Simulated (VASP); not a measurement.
# HfS2: quasiparticle gap under strain

How does the quasiparticle gap of HfS2 follow strain, and does the starting functional get the slope right? The cell is of the CdI2 type, one of the forms listed for this formula. The start is a computed cell from the Materials Project.

Method: PBE; plane waves and PAW (Hf_sv_GW, S), in the first sound run; inputs show where later runs differ, in VASP 6.6.1.

**1. Starting point**

The structure is trigonal, space group P-3m1 (No. 164). The conventional cell has a = 3.640 Å, b = 3.640 Å, c = 6.056 Å, α = 90.00°, β = 90.00°, γ = 120.00°. Nearest to Hf lie 6 S at 2.54 Å. Nearest to S lie 3 Hf at 2.54 Å. Farther neighbours and most contacts between anions are not listed.

As a file:

```xyz
3
Lattice="3.6397 0.0000 0.0000 -1.8198 3.1520 0.0000 0.0000 0.0000 6.0556" Properties=species:S:1:pos:R:3 pbc="T T T"
Hf    0.0000    0.0000    0.0000
S     0.0000    2.1014    1.4294
S     1.8198    1.0507    4.6262
```

**2. Relaxation**

The atoms are relaxed first inside the given cell, which is kept (ISIF = 2), since band edges depend on the positions.

File INCAR:

```
SYSTEM = HfS2
PREC = Accurate
ENCUT = 410
EDIFF = 1E-06
NELM = 100
ISMEAR = 0
SIGMA = 0.05
LREAL = .FALSE.
ALGO = Normal
GGA = PE
NBANDS = 18
LASPH = .TRUE.
LWAVE = .FALSE.
LCHARG = .FALSE.
KPAR = 8
IBRION = 2
NSW = 60
ISIF = 2
EDIFFG = -0.01
```

File POSCAR:

```
HfS2
1.0
    3.6396641800      0.0000000000      0.0000000000
   -1.8198320900      3.1520416411      0.0000000000
    0.0000000000      0.0000000000      6.0555624700
Hf S
1 2
Direct
    0.0000000000      0.0000000000      0.0000000000
    0.3333333333      0.6666666667      0.2360479500
    0.6666666667      0.3333333333      0.7639520500
```

File KPOINTS:

```
Automatic mesh
0
Gamma
7 7 4
0 0 0
```

PAW data sets: Hf_sv_GW and S (PBE family, release 64).

The run is started by

```bash
mpirun -np 8 vasp_std
```

Log:

```text
[banner, memory and clock lines left out]
running    8 mpi-ranks, on    1 nodes
 distrk:  each k-point on    1 cores,    8 groups
 distr:  one band on    1 cores,    1 groups

 POSCAR found type information on POSCAR HfS
 POSCAR found :  2 types and       3 ions
|                                                                             |
|           W    W    AA    RRRRR   N    N  II  N    N   GGGG   !!!           |
|           W    W   A  A   R    R  NN   N  II  NN   N  G    G  !!!           |
|           W    W  A    A  R    R  N N  N  II  N N  N  G       !!!           |
|           W WW W  AAAAAA  RRRRR   N  N N  II  N  N N  G  GGG   !            |
|           WW  WW  A    A  R   R   N   NN  II  N   NN  G    G                |
|           W    W  A    A  R    R  N    N  II  N    N   GGGG   !!!           |
|                                                                             |
|     For optimal performance we recommend to set                             |
|       NCORE = 2 up to number-of-cores-per-socket                            |
|     NCORE specifies how many cores store one orbital (NPAR=cpu/NCORE).      |
|     This setting can greatly improve the performance of VASP for DFT.       |
|     The default, NCORE=1 might be grossly inefficient on modern             |
|     multi-core architectures or massively parallel machines. Do your        |
|     Unfortunately you need to use the default for GW and RPA                |
|     calculations (for HF NCORE is supported but not extensively tested      |
|     yet).                                                                   |
|                                                                             |

 LDA part: xc-table for (Slater+PW92), standard interpolation
 POSCAR, INCAR and KPOINTS ok, starting setup
 FFT: planning ... GRIDC
 FFT: planning ... GRID_SOFT
 FFT: planning ... GRID
 WAVECAR not read
 entering main loop
       N       E                     dE             d eps       ncg     rms          rms(c)
DAV:   1     0.155122638979E+03    0.15512E+03   -0.10424E+04  1008   0.100E+03
DAV:   2    -0.183893448164E+02   -0.17351E+03   -0.17080E+03  1322   0.252E+02
DAV:   3    -0.284613547793E+02   -0.10072E+02   -0.10051E+02  1334   0.687E+01
DAV:   4    -0.285360699302E+02   -0.74715E-01   -0.74664E-01  1468   0.638E+00
DAV:   5    -0.285370682157E+02   -0.99829E-03   -0.99794E-03  1376   0.639E-01    0.861E+01
DAV:   6    -0.258568033455E+02    0.26803E+01   -0.70214E+00  1140   0.123E+01    0.624E+01
DAV:   7    -0.259448572016E+02   -0.88054E-01   -0.39836E+00  1338   0.106E+01    0.983E+00
DAV:   8    -0.257238549291E+02    0.22100E+00   -0.98574E-01  1174   0.495E+00    0.317E+00
DAV:   9    -0.257010241582E+02    0.22831E-01   -0.14283E-01  1264   0.198E+00    0.716E+00
DAV:  10    -0.256987963419E+02    0.22278E-02   -0.30000E-02  1330   0.952E-01    0.356E+00
DAV:  11    -0.256988332636E+02   -0.36922E-04   -0.12131E-03  1316   0.234E-01    0.139E+00
DAV:  12    -0.256987885070E+02    0.44757E-04   -0.18069E-04  1230   0.915E-02    0.781E-01
DAV:  13    -0.256987950944E+02   -0.65874E-05   -0.36941E-05  1322   0.330E-02    0.150E-01
DAV:  14    -0.256987964867E+02   -0.13922E-05   -0.65562E-06  1360   0.133E-02    0.221E-02
DAV:  15    -0.256987967474E+02   -0.26075E-06   -0.64757E-07   798   0.506E-03
   1 F= -.25698797E+02 E0= -.25698797E+02  d E =-.256988E+02
 curvature:   0.00 expect dE= 0.000E+00 dE for cont linesearch  0.000E+00
 trial: gam= 0.00000 g(F)=  0.432E-02 g(S)=  0.000E+00 ort = 0.000E+00 (trialstep = 0.100E+01)
 search vector abs. value=  0.432E-02
 bond charge predicted
       N       E                     dE             d eps       ncg     rms          rms(c)
DAV:   1    -0.257011830011E+02   -0.23865E-02   -0.22491E-01  1024   0.204E+00    0.591E-01
DAV:   2    -0.257018559516E+02   -0.67295E-03   -0.90405E-03  1268   0.503E-01    0.219E-01
DAV:   3    -0.257018286509E+02    0.27301E-04   -0.16241E-04  1434   0.749E-02    0.735E-02
DAV:   4    -0.257018260716E+02    0.25793E-05   -0.21367E-05  1344   0.235E-02    0.585E-02
DAV:   5    -0.257018243971E+02    0.16745E-05   -0.28411E-06  1180   0.870E-03    0.192E-02
DAV:   6    -0.257018236072E+02    0.78995E-06   -0.24842E-06  1010   0.776E-03
   2 F= -.25701824E+02 E0= -.25701824E+02  d E =-.302686E-02
 trial-energy change:   -0.003027  1 .order   -0.003031   -0.004315   -0.001748
 step:   1.6806(harm=  1.6806)  dis= 0.01715  next Energy=   -25.702423 (dE=-0.363E-02)
 bond charge predicted
       N       E                     dE             d eps       ncg     rms          rms(c)
DAV:   1    -0.257021239147E+02   -0.29952E-03   -0.10424E-01  1018   0.139E+00    0.377E-01
DAV:   2    -0.257024349919E+02   -0.31108E-03   -0.41964E-03  1272   0.343E-01    0.154E-01
DAV:   3    -0.257024223126E+02    0.12679E-04   -0.72263E-05  1426   0.500E-02    0.463E-02
DAV:   4    -0.257024207381E+02    0.15744E-05   -0.95846E-06  1356   0.157E-02    0.360E-02
DAV:   5    -0.257024197433E+02    0.99480E-06   -0.14326E-06   766   0.640E-03
   3 F= -.25702420E+02 E0= -.25702420E+02  d E =-.362300E-02
 curvature:  -0.84 expect dE=-0.196E-06 dE for cont linesearch -0.196E-06
 trial: gam=-0.00729 g(F)=  0.233E-06 g(S)=  0.000E+00 ort = 0.317E-04 (trialstep = 0.114E+01)
 search vector abs. value=  0.113E-09
 reached required accuracy - stopping structural energy minimisation
```

Run time: 18 s. Hardware: 8 MPI ranks of AMD EPYC 7R43, shared host; peak memory 1.2 GiB; 2.3 min of CPU time.

Lines that name or quote the potential files are left out of all logs, and their timing lines are given in words.

OUTCAR, selected parts (step 2):

```text
ion  position               nearest neighbor table
   1  0.000  0.000  0.000-   2 2.54   3 2.54   2 2.54   3 2.54   3 2.54   2 2.54
   2  0.333  0.667  0.236-   1 2.54   1 2.54   1 2.54
   3  0.667  0.333  0.764-   1 2.54   1 2.54   1 2.54

  LATTYP: Found a hexagonal cell.
 ALAT       =     3.6396641800
 C/A-ratio  =     1.6637695596

 Subroutine GETGRP returns: Found 12 space group operations
 (whereof 12 operations were pure point group operations)

The static configuration has the point symmetry D_3d.

 Found     28 irreducible k-points:

   k-points           NKPTS =     28   k-points in BZ     NKDIM =     28   number of bands    NBANDS=     18

   dimension x,y,z NGX =    24 NGY =   24 NGZ =   40
   dimension x,y,z NGXF=    48 NGYF=   48 NGZF=   80

   ENCUT  =  410.0 eV  30.13 Ry    5.49 a.u.   6.01  6.01 10.00*2*pi/ulx,y,z

   NELECT =      24.0000    total number of electrons

 k-points in reciprocal lattice and weights: Automatic mesh
   0.00000000  0.00000000  0.00000000       0.005
   0.14285714 -0.00000000  0.00000000       0.031
   0.28571429 -0.00000000  0.00000000       0.031
   0.42857143 -0.00000000  0.00000000       0.031
   0.14285714  0.14285714  0.00000000       0.031
   0.28571429  0.14285714  0.00000000       0.061
   0.42857143  0.14285714  0.00000000       0.031
   0.28571429  0.28571429  0.00000000       0.031
   0.00000000  0.00000000  0.25000000       0.010
[...]
0.42857143  0.14285714  0.50000000       0.031
   0.28571429  0.28571429  0.50000000       0.031

 average (electrostatic) potential at core
       1 -87.8013       2 -86.2732       3 -86.2732

 E-fermi :   4.5225

 k-point     1 :       0.0000    0.0000    0.0000
  band No.  band energies     occupation
    ...
      8       1.4569      2.00000
      9       1.4569      2.00000
     10       4.0861      2.00000
     11       4.1168      2.00000
     12       4.1168      2.00000
     13       6.1691      0.00000
     14       6.1691      0.00000
     15       6.7786      0.00000
     16       9.6105      0.00000
     17       9.6285      0.00000
    ...

 k-point     2 :       0.1429   -0.0000    0.0000
  band No.  band energies     occupation
    ...
      8       1.1947      2.00000
      9       1.5726      2.00000
     10       2.8715      2.00000
     11       3.6344      2.00000
     12       4.1134      2.00000
     13       6.1152      0.00000
     14       6.7641      0.00000
     15       7.1338      0.00000
     16       9.1889      0.00000
     17       9.6069      0.00000
    ...

 k-point     3 :       0.2857   -0.0000    0.0000
  band No.  band energies     occupation
    ...
      8       0.9879      2.00000
      9       1.2796      2.00000
     10       1.7525      2.00000
     11       3.0763      2.00000
     12       3.5069      2.00000
     13       5.7154      0.00000
     14       7.5713      0.00000
     15       7.8176      0.00000
     16       9.8336      0.00000
     17       9.9396      0.00000
    ...

  Total        0.1312730      0.1312730      0.3040130     -0.0000000     -0.0000000     -0.0000000
  in kB        3.0274589      3.0274589      7.0112432     -0.0000000     -0.0000000     -0.0000000
  external PRESSURE =       4.3553870 kB  Pullay stress =       0.0000000 kB

  energy-cutoff  :      410.00
  volume of cell :       69.47
      direct lattice vectors                 reciprocal lattice vectors
     3.639664180  0.000000000  0.000000000     0.274750623  0.158627346  0.000000000
    -1.819832090  3.152041641  0.000000000     0.000000000  0.317254692  0.000000000
     0.000000000  0.000000000  6.055562470     0.000000000  0.000000000  0.165137426

 POSITION                                       TOTAL-FORCE (eV/Angst)
 -----------------------------------------------------------------------------------
      0.00000      0.00000      0.00000         0.000000      0.000000      0.000000
     -0.00000      2.10136      1.44655         0.000000      0.000000      0.001553
      1.81983      1.05068      4.60901        -0.000000     -0.000000     -0.001553
 -----------------------------------------------------------------------------------
    total drift:                                0.000000     -0.000000      0.000000

  FREE ENERGIE OF THE ION-ELECTRON SYSTEM (eV)
  ---------------------------------------------------
  free  energy   TOTEN  =       -25.7024197433 eV

  energy  without entropy=      -25.7024197433  energy(sigma->0) =      -25.70241974

 reached required accuracy - stopping structural energy minimisation

[... 3 further parts left out ...]
```

CONTCAR:

```
HfS2
   1.00000000000000
     3.6396641800000000    0.0000000000000000    0.0000000000000000
    -1.8198320900000000    3.1520416410999998    0.0000000000000000
     0.0000000000000000    0.0000000000000000    6.0555624699999999
  Hf              S
     1     2
Direct
     0.0000000000000000    0.0000000000000000    0.0000000000000000
     0.3333333332999970    0.6666666667000030    0.2388795108317346
     0.6666666667000030    0.3333333332999970    0.7611204891682654
```

The run keeps the 12 symmetry operations of its start, so it cannot find a distortion of lower symmetry.

The steps of the relaxation:

```csv
step,energy less that of the first step (eV),largest force (eV/Å)
1,0.0000,0.2115
2,-0.0030,0.0856
3,-0.0036,0.0016
```

The atoms that moved most (Å):

```csv
atom,dx,dy,dz,length
S2,0.000,0.000,0.017,0.017
S3,0.000,0.000,-0.017,0.017
```

The relaxed structure:

```cif
data_structure
_symmetry_space_group_name_H-M 'P 1'
_symmetry_Int_Tables_number 1
_cell_length_a 3.6397
_cell_length_b 3.6397
_cell_length_c 6.0556
_cell_angle_alpha 90.000
_cell_angle_beta 90.000
_cell_angle_gamma 120.000
_cell_volume 69.47
loop_
_atom_site_label
_atom_site_type_symbol
_atom_site_fract_x
_atom_site_fract_y
_atom_site_fract_z
_atom_site_occupancy
Hf1 Hf 0.00000 0.00000 0.00000 1
S2 S 0.33333 0.66667 0.23888 1
S3 S 0.66667 0.33333 0.76112 1
```

Numbers from this step:

| Quantity | Value |
| --- | --- |
| free energy (TOTEN) | -25.70 eV |
| Fermi energy | 4.522 eV |
| pressure | 0.4355 GPa |

At PBE, with these data sets, the largest force is down to 0.0016 eV/Å.

(Continued in part 2 of 5.)

[Lines on the potential files, build, host, timing and source positions are cut from VASP's logs without a mark.]

[Logs are printed without paths, hosts, clocks, repeated set-up lines and the standing remarks that a program may print on its own settings, such as how far it seeks lower states.]

[Hosts, paths, dates, database ids (printed as entryN), source tags and the programs' standing remarks are cut or masked in the printed files.]

[Pressures printed for these runs are not shown converged in the cutoff: they can be off by several GPa and have the wrong sign.]

[In band tables of VASP the shares of atoms and orbitals are scaled to a sum of 1 inside the atoms' spheres.]
